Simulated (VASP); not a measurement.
# AgB2 (P6/mmm) in VASP: notebook

The runs below take AgB2 through single point, with r2SCAN.

Everything below comes from runs of VASP 6.6.1. Logs are shortened: lines on timing, memory, paths and dates and some standing lists are left out, and cuts for length are marked.

## (1) Starting point

It takes space group P6/mmm (No. 191, hexagonal). The conventional cell has a = 3.000 Å, b = 3.000 Å, c = 3.240 Å, α = 90.00°, β = 90.00°, γ = 120.00°. Ag (site symmetry 6/mmm) has 12 B at 2.37 Å as nearest neighbours. Around B (site symmetry -6m2) lie 3 B at 1.73 Å.

## (2) Single point, r2SCAN

File INCAR:

```
SYSTEM = AgB2
PREC = Accurate
ENCUT = 460
EDIFF = 1E-6
ISMEAR = 0
SIGMA = 0.2
LREAL = .False.
LASPH = .True.
NELM = 100
ALGO = Normal
ISIF = 2
LWAVE = .False.
LCHARG = .False.
METAGGA = R2SCAN
LMIXTAU = .True.
ADDGRID = .False.
```

File KPOINTS:

```
regular mesh
0
Gamma
  4 4 3
  0 0 0
```

File POSCAR:

```
AgB2
1.0
    3.0000000000      0.0000000000      0.0000000000
   -1.5000000000      2.5980762114      0.0000000000
    0.0000000000      0.0000000000      3.2400000000
Ag B
1 2
Direct
    0.0172000000      0.0014340000     -0.0107780000
    0.6537670000      0.3220700000      0.4709270000
    0.3421410000      0.7037590000      0.5156140000
```

Potentials or basis: VASP PAW PBE potentials, release 64 (Ag, B).

Run with:

```sh
$ cat potpaw_PBE.64/Ag/POTCAR potpaw_PBE.64/B/POTCAR > POTCAR
$ mpirun -np 1 vasp_std > vasp.out
```

OUTCAR:

```text
SYSTEM = AgB2
   PREC = Accurate
   ENCUT = 460
   EDIFF = 1E-6
   ISMEAR = 0
   LREAL = .False.
   LASPH = .True.
   NELM = 100
   ISIF = 2
   METAGGA = R2SCAN

 Found     26 irreducible k-points:

 Following reciprocal coordinates:
            Coordinates               Weight
  0.000000  0.000000  0.000000      1.000000
  0.250000 -0.000000  0.000000      2.000000
  0.000000  0.250000  0.000000      2.000000
 -0.250000  0.250000  0.000000      2.000000
  0.500000 -0.000000  0.000000      1.000000
  0.000000  0.500000  0.000000      1.000000
   k-points           NKPTS =     26   k-points in BZ     NKDIM =     26   number of bands    NBANDS=     12
   number of dos      NEDOS =    301   number of ions     NIONS =      3
   total plane-waves  NPLWV =  13824
   dimension x,y,z NGX =    24 NGY =   24 NGZ =   24
   dimension x,y,z NGXF=    48 NGYF=   48 NGZF=   48
   ions per type =               1   2
   NGX,Y,Z   is equivalent  to a cutoff of  13.30, 13.30, 12.31 a.u.
   NGXF,Y,Z  is equivalent  to a cutoff of  26.60, 26.60, 24.63 a.u.
 SYSTEM =  AgB2
   PREC   = accura    normal or accurate (medium, high low for compatibility)
   ISTART =      0    job   : 0-new  1-cont  2-samecut
   ICHARG =      2    charge: 1-file 2-atom 10-const
   ISPIN  =      1    spin polarized calculation?
   LNONCOLLINEAR =      F non collinear calculations
   LSORBIT =      F    spin-orbit coupling
   LASPH  =      T    aspherical Exc in radial PAW
   ENCUT  =  460.0 eV  33.81 Ry    5.81 a.u.   5.25  5.25  5.67*2*pi/ulx,y,z
   NELM   =    100;   NELMIN=  2; NELMDL= -5     # of ELM steps
   EDIFF  = 0.1E-05   stopping-criterion for ELM
   LREAL  =      F    real-space projection
   EDIFFG = 0.1E-04   stopping-criterion for IOM
   NSW    =      0    number of steps for IOM
   IBRION =     -1    ionic relax: 0-MD 1-quasi-New 2-CG
   NFREE  =      0    steps in history (QN), initial steepest desc. (CG)
   ISIF   =      2    stress and relaxation
   ISYM   =      2    0-nonsym 1-usesym 2-fastsym
   POTIM  = 0.5000    time-step for ionic-motion
   TEBEG  =    0.0;   TEEND  =   0.0 temperature during run
   PSTRESS=    0.0 pullay stress
   NELECT =      17.0000    total number of electrons
   NUPDOWN=      -1.0000    fix difference up-down
   EMIN   =  10.00;   EMAX   =-10.00  energy-range for DOS
   EFERMI =   0.00;   METHOD = LEGACY
   ISMEAR =     0;   SIGMA  =   0.20  broadening in eV -4-tet -1-fermi 0-gaus
   EFERMI_NEDOS =   21; number of points for ismear=-14 and -15
   IALGO  =     38    algorithm
   IMIX   =      4    mixing-type and parameters
     AMIX     =   0.40;   BMIX     =  1.00
     AMIX_MAG =   1.60;   BMIX_MAG =  1.00
  volume/ion in A,a.u.               =       8.42        56.81
  Fermi-wavevector in a.u.,A,eV,Ry     =   1.434779  2.711340 28.008838  2.058591
  Thomas-Fermi vector in A             =   2.554150
   LORBIT       =      0    0 simple, 1 ext, 2 COOP (PROOUT), +10 PAW based schemes
   METAGGA = R2SCAN    functional components
   LHFCALC =     F    Hartree Fock is set to
   AEXX    =    0.0000 exact exchange contribution
   IVDW    =     0    specifies the selected vdW correction
   LEPSILON=     F    determine dielectric tensor
   LRPA    =     F    only Hartree local field effects (RPA)
 non-spin polarized calculation
 Gauss-broadening in eV      SIGMA  =   0.20
  energy-cutoff  :      460.00
  volume of cell :       25.25
 maximum number of plane-waves:       571
 NGX is ok and might be reduce to    24
   NGX = 11   NGY = 11   NGZ = 11

 number of electron      17.0000003 magnetization

 Free energy of the ion-electron system (eV)
  ---------------------------------------------------
  ext. energy  EPLUGINS =         0.00000000
  ---------------------------------------------------
  free energy    TOTEN  =       -32.90541116 eV

  energy without entropy =      -32.86325876  energy(sigma->0) =      -32.88433496

 E-fermi :  10.5134     XC(G=0): -14.2712

 val. band max:       10.5125389691   @ k =   0.2500  -0.0000   0.3333
 cond. band min:      10.5670818477   @ k =   0.0000   0.5000   0.3333
 fundamental gap:      0.0545428786
 Fermi energy:        10.5134481622

 k-point     1 :       0.0000    0.0000    0.0000
  band No.  band energies     occupation
      1      -4.5285      2.00000
      2       3.3281      2.00000
      3       3.7077      2.00000
      4       3.8997      2.00000
      5       5.3443      2.00000
      6       5.4782      2.00000
      7       7.3595      2.00000
      8      10.9430      0.00239
      9      12.6224      0.00000
     10      15.4308      0.00000
     11      16.4189      0.00000
     12      17.4416      0.00000

 k-point     2 :       0.2500   -0.0000    0.0000
  band No.  band energies     occupation
      1      -3.2897      2.00000
      2       2.8281      2.00000
      3       3.6178      2.00000
      4       3.7736      2.00000
      5       4.5509      2.00000
      6       5.2906      2.00000
      7       8.2086      2.00000
      8       9.2932      2.00000
      9      10.4789      1.19283
     10      16.0477      0.00000
     11      17.1664      0.00000
     12      19.1949      0.00000

 k-point     3 :       0.0000    0.2500    0.0000
  band No.  band energies     occupation
      1      -3.3249      2.00000
      2       2.7005      2.00000
      3       3.6386      2.00000
      4       3.9523      2.00000
      5       4.6636      2.00000
      6       5.2175      2.00000
      7       8.1844      2.00000
      8       9.4964      2.00000
      9      10.2209      1.96141
     10      16.0581      0.00000
     11      17.6207      0.00000
     12      19.1017      0.00000

 k-point     4 :      -0.2500    0.2500    0.0000
  band No.  band energies     occupation
      1      -3.2885      2.00000
      2       2.8333      2.00000
      3       3.6379      2.00000
      4       3.7652      2.00000
      5       4.5326      2.00000
      6       5.3012      2.00000
      7       8.2272      2.00000
      8       9.2215      2.00000
      9      10.4840      1.16477
     10      16.0533      0.00000
     11      17.2187      0.00000
     12      19.2093      0.00000

 k-point     5 :       0.5000   -0.0000    0.0000
  band No.  band energies     occupation
      1      -0.2817      2.00000
      2       0.1196      2.00000
      3       2.9027      2.00000
      4       3.3314      2.00000
      5       5.1165      2.00000
      6       5.9806      2.00000
      7       7.0392      2.00000
      8       7.2534      2.00000
      9      13.9686      0.00000
     10      15.1015      0.00000
     11      17.1003      0.00000
     12      17.6121      0.00000

 k-point     6 :       0.0000    0.5000    0.0000
  band No.  band energies     occupation
      1      -0.7259      2.00000
      2       0.3871      2.00000
      3       3.1285      2.00000
      4       3.4170      2.00000
      5       5.0343      2.00000
      6       5.9734      2.00000
      7       7.1910      2.00000
      8       7.4480      2.00000
      9      12.8615      0.00000
     10      15.5841      0.00000
     11      17.3963      0.00000
     12      17.6349      0.00000

 [... further k-points ...]
[... 5 lines left out ...]
  --------------------------------------------------------------------------------------
  -------------------------------------------------------------------------------------
  Total        5.9749053      8.0702292     13.2023275     -0.0375781      0.1188847     -0.0639045
  in kB      379.0735295    512.0098301    837.6120834     -2.3841148      7.5425529     -4.0543767
  external PRESSURE =     576.2318143 kB  Pullay stress =       0.0000000 kB

 VOLUME and BASIS-vectors are now :
 -----------------------------------------------------------------------------
  energy-cutoff  :      460.00
  volume of cell :       25.25
      direct lattice vectors                 reciprocal lattice vectors
     3.000000000  0.000000000  0.000000000     0.333333333  0.192450090  0.000000000
    -1.500000000  2.598076211  0.000000000     0.000000000  0.384900179  0.000000000
     0.000000000  0.000000000  3.240000000     0.000000000  0.000000000  0.308641975

 POSITION                                       TOTAL-FORCE (eV/Angst)
 -----------------------------------------------------------------------------------
      0.04945      0.00373      3.20508        -0.251414      0.037192      0.230185
      1.47820      0.83676      1.52580         0.174433      1.364461      0.913286
     -0.02922      1.82842      1.67059         0.076981     -1.401653     -1.143471
 -----------------------------------------------------------------------------------
    total drift:                                0.000036      0.000065     -0.000075

  FREE ENERGIE OF THE ION-ELECTRON SYSTEM (eV)
  ---------------------------------------------------
  free  energy   TOTEN  =       -32.9054111551 eV

  energy  without entropy=      -32.8632587612  energy(sigma->0) =      -32.88433496
```

OSZICAR:

```text
N       E                     dE             d eps       ncg     rms          rms(c)
DAV:   1     0.412965398964E+02    0.41297E+02   -0.77240E+03   656   0.122E+03
DAV:   2    -0.385186530762E+02   -0.79815E+02   -0.75279E+02   692   0.258E+02
DAV:   3    -0.404832788517E+02   -0.19646E+01   -0.19463E+01   752   0.414E+01
DAV:   4    -0.404938702402E+02   -0.10591E-01   -0.10585E-01   700   0.316E+00
DAV:   5    -0.404939599451E+02   -0.89705E-04   -0.89700E-04   760   0.283E-01    0.198E+01
DAV:   6    -0.331428552977E+02    0.73511E+01   -0.18801E+01   684   0.713E+01    0.195E+01
DAV:   7    -0.329702056331E+02    0.17265E+00   -0.20555E+00   656   0.225E+01    0.927E+00
DAV:   8    -0.328992395342E+02    0.70966E-01   -0.24440E-01   748   0.640E+00    0.171E+00
DAV:   9    -0.328895792997E+02    0.96602E-02   -0.36709E-02   668   0.307E+00    0.360E-01
DAV:  10    -0.329002007699E+02   -0.10621E-01   -0.32140E-02   656   0.218E+00    0.374E-01
DAV:  11    -0.329026534665E+02   -0.24527E-02   -0.18444E-03   704   0.502E-01    0.172E-01
DAV:  12    -0.329053300732E+02   -0.26766E-02   -0.30810E-03   664   0.702E-01    0.475E-02
DAV:  13    -0.329054016238E+02   -0.71551E-04   -0.92224E-05   736   0.116E-01    0.125E-02
DAV:  14    -0.329054083614E+02   -0.67376E-05   -0.18795E-05   720   0.611E-02    0.557E-03
DAV:  15    -0.329054108807E+02   -0.25193E-05   -0.33681E-06   680   0.202E-02    0.186E-03
DAV:  16    -0.329054111551E+02   -0.27438E-06   -0.45735E-07   344   0.105E-02
   1 F= -.32905411E+02 E0= -.32884335E+02  d E =-.421524E-01
```

stdout:

```text
POSCAR found type information on POSCAR AgB
 POSCAR found :  2 types and       3 ions
 scaLAPACK will be used
 -----------------------------------------------------------------------------
|                                                                             |
|                                                                             |
|     You enforced a specific xc type in the INCAR file but a different       |
|     I HOPE YOU KNOW WHAT YOU ARE DOING!                                     |
|                                                                             |
 -----------------------------------------------------------------------------

 LDA part: xc-table for (None), standard interpolation
 POSCAR, INCAR and KPOINTS ok, starting setup
 FFT: planning ... GRIDC
 FFT: planning ... GRID_SOFT
 FFT: planning ... GRID
 WAVECAR not read
 entering main loop
```

Run time: 14 s. Hardware: 1 thread of Intel Xeon 6975P-C (Granite Rapids), shared host; peak memory 0.14 GiB.

The run converged, but some of its settings lie outside the range that counts as converged, so its numbers aren't taken as properties of the crystal.

What came out:

* Free energy: -32.9054 eV
* Pressure: 57.6 GPa
* Largest force: 1.811 eV/Å
* Band gap on the k mesh: none (metal or under the smearing width)

Caveat: the k mesh is coarse (spacing up to 0.65 Å⁻¹), so the values aren't converged; the PAW data sets were made with another functional, which shifts forces and pressure a little.

## (3) Single point, r2SCAN

INCAR, as its differences from that of step 2:

```diff
@@ -5,3 +5,3 @@
 ISMEAR = 0
-SIGMA = 0.2
+SIGMA = 0.01
 LREAL = .False.
```

KPOINTS is that of step 2.

File POSCAR:

```
AgB2
1.0
    3.0000000000      0.0000000000      0.0000000000
   -1.5000000000      2.5980762114      0.0000000000
    0.0000000000      0.0000000000      3.2400000000
Ag B
1 2
Direct
    0.0000000000      0.0000000000      0.0000000000
    0.6666666667      0.3333333333      0.5000000000
    0.3333333333      0.6666666667      0.5000000000
```

Potentials or basis: VASP PAW PBE potentials, release 64 (Ag, B).

Run with:

```sh
$ cat potpaw_PBE.64/Ag/POTCAR potpaw_PBE.64/B/POTCAR > POTCAR
$ mpirun -np 1 vasp_std > vasp.out
```

It took 8.7 s on 1 thread of Intel Xeon 6975P-C (Granite Rapids), shared host; peak memory 0.13 GiB.

These settings aren't checked as converged: the numbers below hold their error.

Results:

| Quantity | Value |
| --- | --- |
| Free energy | -32.9883 eV |
| Pressure | 54.0 GPa |
| Band gap on the k mesh | none (metal or under the smearing width) |

Caveat: the k mesh is coarse (spacing up to 0.65 Å⁻¹), so the values aren't converged; the pressure on the cell as given is tens of GPa; the PAW data sets were made with another functional, which shifts forces and pressure a little.

## (4) Single point, r2SCAN

INCAR is that of step 3.

KPOINTS is that of step 3.

File POSCAR:

```
AgB2
1.0
    3.0000000000      0.0000000000      0.0000000000
   -1.5000000000      2.5980762114      0.0000000000
    0.0000000000      0.0000000000      3.2400000000
Ag B
1 2
Direct
    0.0172000000      0.0014340000     -0.0107780000
    0.6537670000      0.3220700000      0.4709270000
    0.3421410000      0.7037590000      0.5156140000
```

Run with:

```sh
$ cat potpaw_PBE.64/Ag/POTCAR potpaw_PBE.64/B/POTCAR > POTCAR
$ mpirun -np 1 vasp_std > vasp.out
```

It took 15 s on 1 thread of Intel Xeon 6975P-C (Granite Rapids), shared host; peak memory 0.14 GiB.

These settings aren't checked as converged: the numbers below hold their error.

Results:

```yaml
Free_energy: -32.8765 eV
Pressure: 58.4 GPa
Largest_force: 1.802 eV/Å
Band_gap_on_the_k_mesh: none (metal or under the smearing width)
```

Caveat: the k mesh is coarse (spacing up to 0.65 Å⁻¹), so the values aren't converged; the PAW data sets were made with another functional, which shifts forces and pressure a little.

(Part 1 of 2 ends here.)
